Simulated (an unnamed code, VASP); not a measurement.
# ZrS2: VASP beside the unnamed code, part 2 of 3

Aim: how closely do two programs agree when they are given the same cell, functional and k mesh? The cell is taken from a series of runs on this material, whose earlier steps may have relaxed, scaled, displaced or heated it; both programs get it as it stands.

VASP 6.6.1 and the unnamed code.

So far: Set-up; VASP: zone-centre phonons, LDA.

## (2) VASP: zone-centre phonons, LDA (continued)

Level of this step: LDA; plane waves and PAW (Zr_sv, S) (VASP).

From OUTCAR (step 2):

```text
ion  position               nearest neighbor table
   1  0.000  0.000  0.000-   2 2.53   3 2.53   2 2.53   3 2.53   2 2.53   3 2.53
   2  0.667  0.333  0.743-   1 2.53   1 2.53   1 2.53
   3  0.333  0.667  0.257-   1 2.53   1 2.53   1 2.53

  LATTYP: Found a hexagonal cell.
 ALAT       =     3.5956445973
 C/A-ratio  =     1.5720471212

 Subroutine GETGRP returns: Found 12 space group operations
 (whereof 12 operations were pure point group operations)

The static configuration has the point symmetry D_3d.

 Found     72 irreducible k-points:

   k-points           NKPTS =     72   k-points in BZ     NKDIM =     72   number of bands    NBANDS=     18

   dimension x,y,z NGX =    28 NGY =   28 NGZ =   42
   dimension x,y,z NGXF=    56 NGYF=   56 NGZF=   84

   ENCUT  =  500.0 eV  36.75 Ry    6.06 a.u.   6.56  6.56 10.31*2*pi/ulx,y,z

   NELECT =      24.0000    total number of electrons

 k-points in reciprocal lattice and weights: Automatic mesh
   0.00000000  0.00000000  0.00000000       0.002
   0.10000000  0.00000000  0.00000000       0.010
   0.20000000  0.00000000  0.00000000       0.010
   0.30000000  0.00000000  0.00000000       0.010
   0.40000000  0.00000000  0.00000000       0.010
   0.50000000  0.00000000  0.00000000       0.005
   0.10000000  0.10000000  0.00000000       0.010
   0.20000000  0.10000000  0.00000000       0.020
   0.30000000  0.10000000  0.00000000       0.020
[...]
0.40000000  0.20000000  0.50000000       0.010
   0.30000000  0.30000000  0.50000000       0.010

 average (electrostatic) potential at core
       1 -78.0896       2 -85.6939       3 -85.6939

  Total        0.0236076      0.0236076      0.0342395      0.0000000     -0.0000000     -0.0000000
  in kB        0.5976354      0.5976354      0.8667859      0.0000000     -0.0000000     -0.0000000
  external PRESSURE =       0.6873523 kB  Pullay stress =       0.0000000 kB

  energy-cutoff  :      500.00
  volume of cell :       63.29
      direct lattice vectors                 reciprocal lattice vectors
     3.595644597 -0.000000003  0.000000000     0.278114250  0.160569337  0.000000000
    -1.797822296  3.113919566  0.000000000     0.000000000  0.321138674  0.000000000
     0.000000000  0.000000000  5.652522738     0.000000000  0.000000000  0.176912159

 POSITION                                       TOTAL-FORCE (eV/Angst)
 -----------------------------------------------------------------------------------
      0.00000      0.00000      0.00000        -0.000000     -0.000000      0.000000
      1.79782      1.03797      4.20111         0.000000      0.000000     -0.020219
      0.00000      2.07595      1.45141        -0.000000     -0.000000      0.020219
 -----------------------------------------------------------------------------------
    total drift:                                0.000000      0.000000      0.000000

 MACROSCOPIC STATIC DIELECTRIC TENSOR (including local field effects in DFT)
 ------------------------------------------------------
          13.705703     0.000000    -0.000000
           0.000000    13.705703    -0.000000
           0.000000     0.000000     7.501649
 ------------------------------------------------------

 PIEZOELECTRIC TENSOR (including local field effects)  for field in x, y, z        (C/m^2)
          XX          YY          ZZ          XY          YZ          ZX
  --------------------------------------------------------------------------------
  x     0.00000     0.00000     0.00000     0.00000     0.00000     0.00000
  y     0.00000     0.00000     0.00000     0.00000     0.00000     0.00000
  z     0.00000     0.00000     0.00000     0.00000     0.00000     0.00000

 BORN EFFECTIVE CHARGES (including local field effects) (in |e|, cummulative output)
 ---------------------------------------------------------------------------------
 ion    1
    1     7.17674     0.00000    -0.00000
    2     0.00000     7.17674    -0.00000
    3    -0.00000     0.00000     2.23456
 ion    2
    1    -3.58837    -0.00000    -0.00000
    2    -0.00000    -3.58837    -0.00000
    3     0.00000     0.00000    -1.11728
 ion    3
    1    -3.58837    -0.00000    -0.00000
    2    -0.00000    -3.58837    -0.00000
    3     0.00000     0.00000    -1.11728

 Eigenvectors and eigenvalues of the dynamical matrix
 ----------------------------------------------------

   1 f  =    9.804023 THz    61.600495 2PiTHz  327.027017 cm-1    40.546164 meV
             X         Y         Z           dx          dy          dz
      0.000000  0.000000  0.000000     0.000000   -0.000000   -0.642372
      1.797822  1.037973  4.201110     0.000000   -0.000000    0.541922
      0.000000  2.075946  1.451413    -0.000000    0.000000    0.541922

   2 f  =    9.636331 THz    60.546852 2PiTHz  321.433397 cm-1    39.852644 meV
             X         Y         Z           dx          dy          dz
      0.000000  0.000000  0.000000     0.000000   -0.000000   -0.000000
      1.797822  1.037973  4.201110     0.000000   -0.000000    0.707107
      0.000000  2.075946  1.451413    -0.000000    0.000000   -0.707107

   3 f  =    7.665445 THz    48.163414 2PiTHz  255.691735 cm-1    31.701721 meV
             X         Y         Z           dx          dy          dz
      0.000000  0.000000  0.000000    -0.000000    0.000000   -0.000000
      1.797822  1.037973  4.201110     0.143692    0.692353    0.000000
      0.000000  2.075946  1.451413    -0.143692   -0.692353    0.000000

   4 f  =    7.665445 THz    48.163414 2PiTHz  255.691735 cm-1    31.701721 meV
             X         Y         Z           dx          dy          dz
      0.000000  0.000000  0.000000     0.000000   -0.000000    0.000000
      1.797822  1.037973  4.201110     0.692353   -0.143692   -0.000000
      0.000000  2.075946  1.451413    -0.692353    0.143692    0.000000

   5 f  =    5.008710 THz    31.470652 2PiTHz  167.072578 cm-1    20.714350 meV
             X         Y         Z           dx          dy          dz
      0.000000  0.000000  0.000000     0.132018    0.636094   -0.000000
      1.797822  1.037973  4.201110    -0.109241   -0.526350    0.000000
      0.000000  2.075946  1.451413    -0.109241   -0.526350    0.000000

   6 f  =    5.008710 THz    31.470652 2PiTHz  167.072578 cm-1    20.714350 meV
             X         Y         Z           dx          dy          dz
      0.000000  0.000000  0.000000    -0.636094    0.132018   -0.000000
      1.797822  1.037973  4.201110     0.526350   -0.109241    0.000000
      0.000000  2.075946  1.451413     0.526350   -0.109241    0.000000

   7 f/i=    0.001640 THz     0.010302 2PiTHz    0.054693 cm-1     0.006781 meV
             X         Y         Z           dx          dy          dz
      0.000000  0.000000  0.000000     0.000000    0.000000   -0.766393
      1.797822  1.037973  4.201110     0.000000    0.000000   -0.454226
      0.000000  2.075946  1.451413     0.000000    0.000000   -0.454226

   8 f/i=    0.046912 THz     0.294755 2PiTHz    1.564806 cm-1     0.194011 meV
             X         Y         Z           dx          dy          dz
      0.000000  0.000000  0.000000    -0.746919    0.141664    0.000000
      1.797822  1.037973  4.201110    -0.451325    0.085601    0.000000
      0.000000  2.075946  1.451413    -0.451325    0.085601    0.000000

   9 f/i=    0.046912 THz     0.294755 2PiTHz    1.564806 cm-1     0.194011 meV
             X         Y         Z           dx          dy          dz
      0.000000  0.000000  0.000000     0.141664    0.746919    0.000000
      1.797822  1.037973  4.201110     0.085601    0.451325    0.000000
      0.000000  2.075946  1.451413     0.085601    0.451325    0.000000

 MACROSCOPIC STATIC DIELECTRIC TENSOR IONIC CONTRIBUTION
 ------------------------------------------------------
          37.729659     0.000000     0.000000
           0.000000    37.729659    -0.000000
           0.000000    -0.000000     0.964128
 ------------------------------------------------------

 ELASTIC MODULI CONTR FROM IONIC RELAXATION (kBar)
 Direction    XX          YY          ZZ          XY          YZ          ZX
 --------------------------------------------------------------------------------
 XX        -550.6306   -335.0170   -666.7325     -0.0000    298.5906      0.0000
 YY        -335.0170   -550.6306   -666.7325     -0.0000   -298.5906     -0.0000
 ZZ        -666.7325   -666.7325  -1003.8581     -0.0000     -0.0000      0.0000
 XY          -0.0000     -0.0000     -0.0000   -107.8068     -0.0000    267.0576
 YZ         298.5906   -298.5906     -0.0000     -0.0000   -827.0008     -0.0000
 ZX           0.0000     -0.0000      0.0000    267.0576     -0.0000   -661.5513
 --------------------------------------------------------------------------------

 PIEZOELECTRIC TENSOR IONIC CONTR  for field in x, y, z        (C/m^2)
          XX          YY          ZZ          XY          YZ          ZX
  --------------------------------------------------------------------------------
  x     0.00000    -0.00000    -0.00000    -0.00000    -0.00000     0.00000
  y     0.00000     0.00000     0.00000    -0.00000    -0.00000     0.00000
  z     0.00000     0.00000     0.00000    -0.00000     0.00000     0.00000
```

The dielectric response converges more slowly with the mesh than energies do, so tensor and charges may still move on a finer one.

(Part 2 of 3 ends here.)

[Lines on the potential files, build, host, timing and source positions are cut from VASP's logs without a mark.]

[Logs are printed without paths, hosts, clocks, repeated set-up lines and the standing remarks that a program may print on its own settings, such as how far it seeks lower states.]

[Hosts, paths, dates, database ids (printed as entryN), source tags and the programs' standing remarks are cut or masked in the printed files.]

[VASP runs that did not converge can be left out without a line of their own.]
